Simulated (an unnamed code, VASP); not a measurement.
# Cross-check of HfO2 between VASP and the unnamed code, part 2 of 2

Aim: how closely do two programs agree when they are given the same cell, functional and k mesh?  The cell is a member of a volume series, scaled by 1.04 from a relaxed one, so a pressure remains.

VASP 6.6.1 and the unnamed code.

So far: The structure; the unnamed code: zone-centre phonons, LDA; VASP: zone-centre phonons, LDA.

**3. VASP: zone-centre phonons, LDA (continued)**

Level of this step: LDA; plane waves and PAW (Hf_pv, O) (VASP).

Numbers of over 12 decimals in the logs are rounded to 6 here.

Parts of OUTCAR (step 3):

```text
ion  position               nearest neighbor table
   1  0.033  0.267  0.239-  11 2.03   8 2.11  10 2.11   6 2.12   5 2.13   9 2.23   7 2.26   2 3.40
                             2 3.40   4 3.46   4 3.46   3 3.51   3 3.51   4 3.70   4 3.70   3 3.74
   2  0.467  0.267  0.739-  12 2.03   7 2.11   9 2.11   5 2.12   6 2.13  10 2.23   8 2.26   1 3.40
                             1 3.40   3 3.46   3 3.46   4 3.51   4 3.51   3 3.70   3 3.70   4 3.74
   3  0.533  0.733  0.239-   5 2.03   9 2.11   7 2.11  12 2.12  11 2.13   8 2.23  10 2.26   4 3.40
                             4 3.40   2 3.46   2 3.46   1 3.51   1 3.51   2 3.70   2 3.70   1 3.74
   4  0.967  0.733  0.739-   6 2.03  10 2.11   8 2.11  11 2.12  12 2.13   7 2.23   9 2.26   3 3.40
                             3 3.40   1 3.46   1 3.46   2 3.51   2 3.51   1 3.70   1 3.70   2 3.74
   5  0.364  0.066  0.385-   3 2.03   2 2.12   1 2.13
   6  0.136  0.066  0.885-   4 2.03   1 2.12   2 2.13
   7  0.729  0.464  0.489-   2 2.11   3 2.11   4 2.23   1 2.26
   8  0.771  0.464  0.989-   1 2.11   4 2.11   3 2.23   2 2.26
   9  0.271  0.536  0.989-   3 2.11   2 2.11   1 2.23   4 2.26
  10  0.229  0.536  0.489-   4 2.11   1 2.11   2 2.23   3 2.26
  11  0.864  0.934  0.385-   1 2.03   4 2.12   3 2.13
  12  0.636  0.934  0.885-   2 2.03   3 2.12   4 2.13

  LATTYP: Found a simple orthorhombic cell.
 ALAT       =     5.0198439123
 B/A-ratio  =     1.0059197149
 C/A-ratio  =     1.0424260752

 Subroutine GETGRP returns: Found  4 space group operations
 (whereof  1 operations were pure point group operations)

The static configuration has the point symmetry C_1 .
 The point group associated with its full space group is C_2v.

 Found     27 irreducible k-points:

   k-points           NKPTS =     27   k-points in BZ     NKDIM =     27   number of bands    NBANDS=     56

   dimension x,y,z NGX =    40 NGY =   40 NGZ =   40
   dimension x,y,z NGXF=    80 NGYF=   80 NGZF=   80

   ENCUT  =  560.0 eV  41.16 Ry    6.42 a.u.  10.10  9.69  9.74*2*pi/ulx,y,z

   NELECT =      88.0000    total number of electrons

 k-points in reciprocal lattice and weights: Automatic mesh
   0.00000000  0.00000000  0.00000000       0.016
   0.25000000  0.00000000  0.00000000       0.031
   0.50000000  0.00000000  0.00000000       0.016
   0.00000000  0.25000000  0.00000000       0.031
   0.25000000  0.25000000  0.00000000       0.062
   0.50000000  0.25000000  0.00000000       0.031
   0.00000000  0.50000000  0.00000000       0.016
   0.25000000  0.50000000  0.00000000       0.031
   0.50000000  0.50000000  0.00000000       0.016
[...]
0.25000000  0.50000000  0.50000000       0.031
   0.50000000  0.50000000  0.50000000       0.016

 average (electrostatic) potential at core
       1 -37.7218       2 -37.7453       3 -37.7153       4 -37.7392       5 -70.8881
       6 -70.9011       7 -71.3069       8 -71.3080       9 -71.3079      10 -71.3078
      11 -70.8883      12 -70.8973

 E-fermi :   3.5741

 k-point     1 :       0.0000    0.0000    0.0000
  band No.  band energies     occupation
    ...
     40       2.2849      2.00000
     41       2.5590      2.00000
     42       3.0983      2.00000
     43       3.2403      2.00000
     44       3.3378      2.00000
     45       8.0443      0.00000
     46       8.2970      0.00000
     47       8.5071      0.00000
     48       8.8745      0.00000
     49       8.9278      0.00000
    ...

 k-point     2 :       0.2500    0.0000    0.0000
  band No.  band energies     occupation
    ...
     40       2.4778      2.00000
     41       2.6626      2.00000
     42       2.7331      2.00000
     43       3.0237      2.00000
     44       3.0493      2.00000
     45       8.1583      0.00000
     46       8.3222      0.00000
     47       8.6524      0.00000
     48       8.8153      0.00000
     49       8.9530      0.00000
    ...

 k-point     3 :       0.5000    0.0000    0.0000
  band No.  band energies     occupation
    ...
     40       2.5273      2.00000
     41       2.6176      2.00000
     42       2.6234      2.00000
     43       2.9114      2.00000
     44       2.9135      2.00000
     45       8.3289      0.00000
     46       8.3310      0.00000
[...]
---------------------------------------------------
  free  energy   TOTEN  =      -132.6315415684 eV

  energy  without entropy=     -132.6315415684  energy(sigma->0) =     -132.63154157

 Eigenvectors and eigenvalues of the dynamical matrix
 ----------------------------------------------------

   1 f  =   21.624847 THz   135.872918 2PiTHz  721.327239 cm-1    89.433139 meV
             X         Y         Z           dx          dy          dz
      0.172972  1.337935  1.207772     0.022478    0.021481   -0.004891
      2.443436  1.337935  3.732552    -0.022478    0.021481   -0.004891
      2.789381  3.681909  1.207772    -0.022478    0.021481    0.004891
      5.059844  3.681909  3.732552     0.022478    0.021481    0.004891
      1.902739  0.332203  1.945264     0.196041   -0.341683   -0.094890
      0.713669  0.332203  4.470044    -0.196041   -0.341683   -0.094890
      3.815275  2.329663  2.467124     0.090296    0.270011   -0.061372
      4.033949  2.329663  4.991904    -0.090296    0.270011   -0.061372
      1.417541  2.690181  4.991904     0.090296    0.270011    0.061372
      1.198867  2.690181  2.467124    -0.090296    0.270011    0.061372
      4.519148  4.687641  1.945264    -0.196041   -0.341683    0.094890
      3.330077  4.687641  4.470044     0.196041   -0.341683    0.094890

   2 f  =   20.286697 THz   127.465077 2PiTHz  676.691373 cm-1    83.899000 meV
             X         Y         Z           dx          dy          dz
      0.172972  1.337935  1.207772    -0.000280    0.004800   -0.012891
      2.443436  1.337935  3.732552    -0.000280   -0.004800    0.012891
      2.789381  3.681909  1.207772    -0.000280   -0.004800   -0.012891
      5.059844  3.681909  3.732552    -0.000280    0.004800    0.012891
      1.902739  0.332203  1.945264    -0.039866   -0.043566   -0.190925
      0.713669  0.332203  4.470044    -0.039866    0.043566    0.190925
      3.815275  2.329663  2.467124     0.040789    0.090621   -0.447208
      4.033949  2.329663  4.991904     0.040789   -0.090621    0.447208
      1.417541  2.690181  4.991904     0.040789    0.090621    0.447208
      1.198867  2.690181  2.467124     0.040789   -0.090621   -0.447208
      4.519148  4.687641  1.945264    -0.039866    0.043566   -0.190925
      3.330077  4.687641  4.470044    -0.039866   -0.043566    0.190925

   3 f  =   19.809784 THz   124.468546 2PiTHz  660.783279 cm-1    81.926648 meV
             X         Y         Z           dx          dy          dz
      0.172972  1.337935  1.207772    -0.021103    0.015599   -0.005736
      2.443436  1.337935  3.732552    -0.021103   -0.015599    0.005736
      2.789381  3.681909  1.207772     0.021103    0.015599    0.005736
      5.059844  3.681909  3.732552     0.021103   -0.015599   -0.005736
      1.902739  0.332203  1.945264     0.327866   -0.205421   -0.000444
      0.713669  0.332203  4.470044     0.327866    0.205421    0.000444
      3.815275  2.329663  2.467124    -0.310291    0.034810   -0.045740
      4.033949  2.329663  4.991904    -0.310291   -0.034810    0.045740
      1.417541  2.690181  4.991904     0.310291   -0.034810   -0.045740
      1.198867  2.690181  2.467124     0.310291    0.034810    0.045740
      4.519148  4.687641  1.945264    -0.327866   -0.205421    0.000444
      3.330077  4.687641  4.470044    -0.327866    0.205421   -0.000444

   4 f  =   19.064993 THz   119.788882 2PiTHz  635.939702 cm-1    78.846439 meV
             X         Y         Z           dx          dy          dz
      0.172972  1.337935  1.207772    -0.005338    0.014669   -0.035211
      2.443436  1.337935  3.732552    -0.005338   -0.014669    0.035211
      2.789381  3.681909  1.207772     0.005338    0.014669    0.035211
      5.059844  3.681909  3.732552     0.005338   -0.014669   -0.035211
      1.902739  0.332203  1.945264     0.027829   -0.197312   -0.120228
      0.713669  0.332203  4.470044     0.027829    0.197312    0.120228
      3.815275  2.329663  2.467124     0.230402    0.168975   -0.335734
      4.033949  2.329663  4.991904     0.230402   -0.168975    0.335734
      1.417541  2.690181  4.991904    -0.230402   -0.168975   -0.335734
      1.198867  2.690181  2.467124    -0.230402    0.168975    0.335734
      4.519148  4.687641  1.945264    -0.027829   -0.197312    0.120228
      3.330077  4.687641  4.470044    -0.027829    0.197312   -0.120228

   5 f  =   18.705077 THz   117.527466 2PiTHz  623.934215 cm-1    77.357949 meV
             X         Y         Z           dx          dy          dz
      0.172972  1.337935  1.207772     0.014566    0.043242   -0.019691
      2.443436  1.337935  3.732552     0.014566   -0.043242    0.019691
      2.789381  3.681909  1.207772     0.014566   -0.043242   -0.019691
      5.059844  3.681909  3.732552     0.014566    0.043242    0.019691
      1.902739  0.332203  1.945264    -0.114595    0.349544    0.249907
      0.713669  0.332203  4.470044    -0.114595   -0.349544   -0.249907
      3.815275  2.329663  2.467124     0.065971    0.195936   -0.083785
      4.033949  2.329663  4.991904     0.065971   -0.195936    0.083785
      1.417541  2.690181  4.991904     0.065971    0.195936    0.083785
      1.198867  2.690181  2.467124     0.065971   -0.195936   -0.083785
      4.519148  4.687641  1.945264    -0.114595   -0.349544    0.249907
      3.330077  4.687641  4.470044    -0.114595    0.349544   -0.249907

   6 f  =   17.367273 THz   109.121794 2PiTHz  579.309869 cm-1    71.825237 meV
             X         Y         Z           dx          dy          dz
      0.172972  1.337935  1.207772    -0.028001   -0.017286    0.009663
      2.443436  1.337935  3.732552     0.028001   -0.017286    0.009663
      2.789381  3.681909  1.207772    -0.028001    0.017286    0.009663
      5.059844  3.681909  3.732552     0.028001    0.017286    0.009663
      1.902739  0.332203  1.945264     0.154707   -0.403294   -0.106726
      0.713669  0.332203  4.470044    -0.154707   -0.403294   -0.106726
      3.815275  2.329663  2.467124    -0.002117   -0.212848    0.074459
      4.033949  2.329663  4.991904     0.002117   -0.212848    0.074459
      1.417541  2.690181  4.991904     0.002117    0.212848    0.074459
      1.198867  2.690181  2.467124    -0.002117    0.212848    0.074459
      4.519148  4.687641  1.945264     0.154707    0.403294   -0.106726
      3.330077  4.687641  4.470044    -0.154707    0.403294   -0.106726

   7 f  =   17.009628 THz   106.874642 2PiTHz  567.380103 cm-1    70.346136 meV
             X         Y         Z           dx          dy          dz
      0.172972  1.337935  1.207772     0.023452    0.029752    0.002023
      2.443436  1.337935  3.732552     0.023452   -0.029752   -0.002023
      2.789381  3.681909  1.207772    -0.023452    0.029752   -0.002023
      5.059844  3.681909  3.732552    -0.023452   -0.029752    0.002023
      1.902739  0.332203  1.945264     0.115546   -0.216789   -0.128033
      0.713669  0.332203  4.470044     0.115546    0.216789    0.128033
      3.815275  2.329663  2.467124     0.217899    0.035291    0.350848
      4.033949  2.329663  4.991904     0.217899   -0.035291   -0.350848
      1.417541  2.690181  4.991904    -0.217899   -0.035291    0.350848
      1.198867  2.690181  2.467124    -0.217899    0.035291   -0.350848
      4.519148  4.687641  1.945264    -0.115546   -0.216789    0.128033
      3.330077  4.687641  4.470044    -0.115546    0.216789   -0.128033

   8 f  =   16.070219 THz   100.972165 2PiTHz  536.044812 cm-1    66.461056 meV
             X         Y         Z           dx          dy          dz
      0.172972  1.337935  1.207772     0.038894    0.005747    0.020322
      2.443436  1.337935  3.732552    -0.038894    0.005747    0.020322
      2.789381  3.681909  1.207772    -0.038894    0.005747   -0.020322
      5.059844  3.681909  3.732552     0.038894    0.005747   -0.020322
      1.902739  0.332203  1.945264     0.012813    0.059938    0.053140
      0.713669  0.332203  4.470044    -0.012813    0.059938    0.053140
      3.815275  2.329663  2.467124     0.484945   -0.079150    0.004970
      4.033949  2.329663  4.991904    -0.484945   -0.079150    0.004970
      1.417541  2.690181  4.991904     0.484945   -0.079150   -0.004970
    [... 420 further lines ...]
      1.198867  2.690181  2.467124     0.000138    0.000087   -0.137769
      4.519148  4.687641  1.945264     0.000075   -0.000134   -0.138062
      3.330077  4.687641  4.470044    -0.000075   -0.000134   -0.138062

 ELASTIC MODULI CONTR FROM IONIC RELAXATION (kBar)
 Direction    XX          YY          ZZ          XY          YZ          ZX
 --------------------------------------------------------------------------------
 XX        -864.5523   -326.8416   -392.0151      0.0000     -0.0000      0.0000
 YY        -326.8416   -639.0729   -269.6671      0.0000     -0.0000      0.0000
 ZZ        -392.0151   -269.6671   -353.3505      0.0000     -0.0000      0.0000
 XY           0.0000      0.0000      0.0000   -251.4060      0.0000     -0.0000
 YZ          -0.0000     -0.0000     -0.0000      0.0000   -319.5130      0.0000
 ZX           0.0000      0.0000      0.0000     -0.0000      0.0000   -236.3086
 --------------------------------------------------------------------------------

 total charge
# of ion       s       p       d       tot
------------------------------------------
    1        0.319   6.640   1.504   8.463
    2        0.319   6.640   1.504   8.463
    3        0.319   6.640   1.504   8.463
    4        0.319   6.640   1.504   8.463
    5        1.548   3.527   0.000   5.075
    6        1.548   3.527   0.000   5.075
    7        1.546   3.538   0.000   5.083
    8        1.546   3.538   0.000   5.083
    9        1.546   3.538   0.000   5.083
   10        1.546   3.538   0.000   5.083
   11        1.548   3.527   0.000   5.075
   12        1.548   3.527   0.000   5.075
--------------------------------------------------
tot         13.652  54.817   6.016  74.485
```

CONTCAR:

```
HfO2
   1.00000000000000
     5.2328161875000001    0.0000000000000000    0.0000000000000000
     0.0000000000000000    5.0198439122999998    0.0000000000000000
     0.0000000000000000    0.0000000000000000    5.0495599568999996
  Hf              O
     4     8
Direct
     0.0330553228999975    0.2665292240999975    0.2391836355999999
     0.4669446771000025    0.2665292240999975    0.7391836355999999
     0.5330553228999975    0.7334707759000025    0.2391836355999999
     0.9669446771000025    0.7334707759000025    0.7391836355999999
     0.3636167136999973    0.0661779624999994    0.3852343809999965
     0.1363832863000027    0.0661779624999994    0.8852343809999965
     0.7291055705999980    0.4640906970000032    0.4856114275242375
     0.7708944294000020    0.4640906970000032    0.9885819834000031
     0.2708944294000020    0.5359093029999968    0.9885819834000031
     0.2291055705999980    0.5359093029999968    0.4885819834000031
     0.8636167136999973    0.9338220375000006    0.3852343809999965
     0.6363832863000027    0.9338220375000006    0.8852343809999965
```

The last energy, forces, stress and levels in OUTCAR belong to the last displaced cell, not to the cell of POSCAR. Harder data sets than Hf_pv exist (the GW ones), and pressures, volumes and forces can shift noticeably with them.

**4. Side by side**

Known differences besides the PAW data sets themselves: the two LDA forms differ slightly; the data sets hold 152 valence electrons in the unnamed code (default PAW (the set named soft_2) files) and 88 in VASP; the cutoff is 420 eV in the unnamed code and 560 eV in VASP; the unnamed code makes its cores anew for this functional, VASP keeps those of its LDA data sets; VASP uses finite displacements, the unnamed code perturbation theory. Total energies have different zeros and are not compared.

Compared:

| quantity | unnamed code | VASP | difference |
| --- | --- | --- | --- |
| mode 4 (cm⁻¹) | 115.2 | 116.3 | -0.96 % |
| mode 5 (cm⁻¹) | 119.9 | 120.0 | -0.04 % |
| mode 6 (cm⁻¹) | 120.8 | 120.5 | +0.21 % |
| mode 7 (cm⁻¹) | 133.2 | 132.6 | +0.38 % |
| mode 8 (cm⁻¹) | 139.0 | 139.3 | -0.21 % |
| mode 9 (cm⁻¹) | 147.1 | 147.1 | -0.01 % |
| mode 10 (cm⁻¹) | 158.9 | 159.8 | -0.54 % |
| mode 11 (cm⁻¹) | 216.6 | 217.0 | -0.22 % |
| mode 12 (cm⁻¹) | 225.3 | 224.7 | +0.30 % |
| mode 13 (cm⁻¹) | 235.2 | 234.4 | +0.32 % |
| mode 14 (cm⁻¹) | 249.9 | 250.4 | -0.22 % |
| mode 15 (cm⁻¹) | 267.1 | 268.9 | -0.67 % |
| mode 16 (cm⁻¹) | 298.3 | 294.9 | +1.15 % |
| mode 17 (cm⁻¹) | 300.9 | 302.9 | -0.68 % |
| mode 18 (cm⁻¹) | 312.9 | 312.5 | +0.12 % |
| mode 19 (cm⁻¹) | 315.5 | 314.2 | +0.42 % |
| mode 20 (cm⁻¹) | 335.1 | 332.5 | +0.79 % |
| mode 21 (cm⁻¹) | 367.7 | 365.2 | +0.70 % |
| mode 22 (cm⁻¹) | 369.3 | 366.7 | +0.71 % |
| mode 23 (cm⁻¹) | 392.7 | 390.7 | +0.51 % |
| mode 24 (cm⁻¹) | 403.9 | 403.6 | +0.07 % |
| mode 25 (cm⁻¹) | 452.8 | 450.7 | +0.48 % |
| mode 26 (cm⁻¹) | 470.6 | 469.7 | +0.19 % |
| mode 27 (cm⁻¹) | 477.2 | 475.5 | +0.35 % |
| mode 28 (cm⁻¹) | 515.5 | 514.6 | +0.17 % |
| mode 29 (cm⁻¹) | 537.9 | 536.0 | +0.35 % |

**5. What came out**

| Item | Value |
| --- | --- |
| difference in mode 16 (zone-centre phonons, LDA, volume scaled by 1.04) | 1.1 % |

The difference in mode 16 is 1.1 % (zone-centre phonons, LDA), within the 3 % picked in this series as the mark of a large difference. How closely two codes agree says nothing of how well the functional describes the real material.

Measured cost of the runs behind these results (LDA, HfO2, 12 atoms, k-mesh 4×4×4), on shared hosts:

| program | run | cutoff | hardware | wall time |
| --- | --- | --- | --- | --- |
| VASP | finite displacements | 560 eV | 16 MPI ranks of AMD EPYC 7R43 (Zen 3) | not given |
| unnamed code | DFPT phonons | 420 eV | 4 threads of Arm Neoverse N1 | 6.3 min |

[Lines on the potential files, build, host, timing and source positions are cut from VASP's logs without a mark.]

[Logs are printed without paths, hosts, clocks, repeated set-up lines and the standing remarks that a program may print on its own settings, such as how far it seeks lower states.]

[Hosts, paths, dates, database ids (printed as entryN), source tags and the programs' standing remarks are cut or masked in the printed files.]
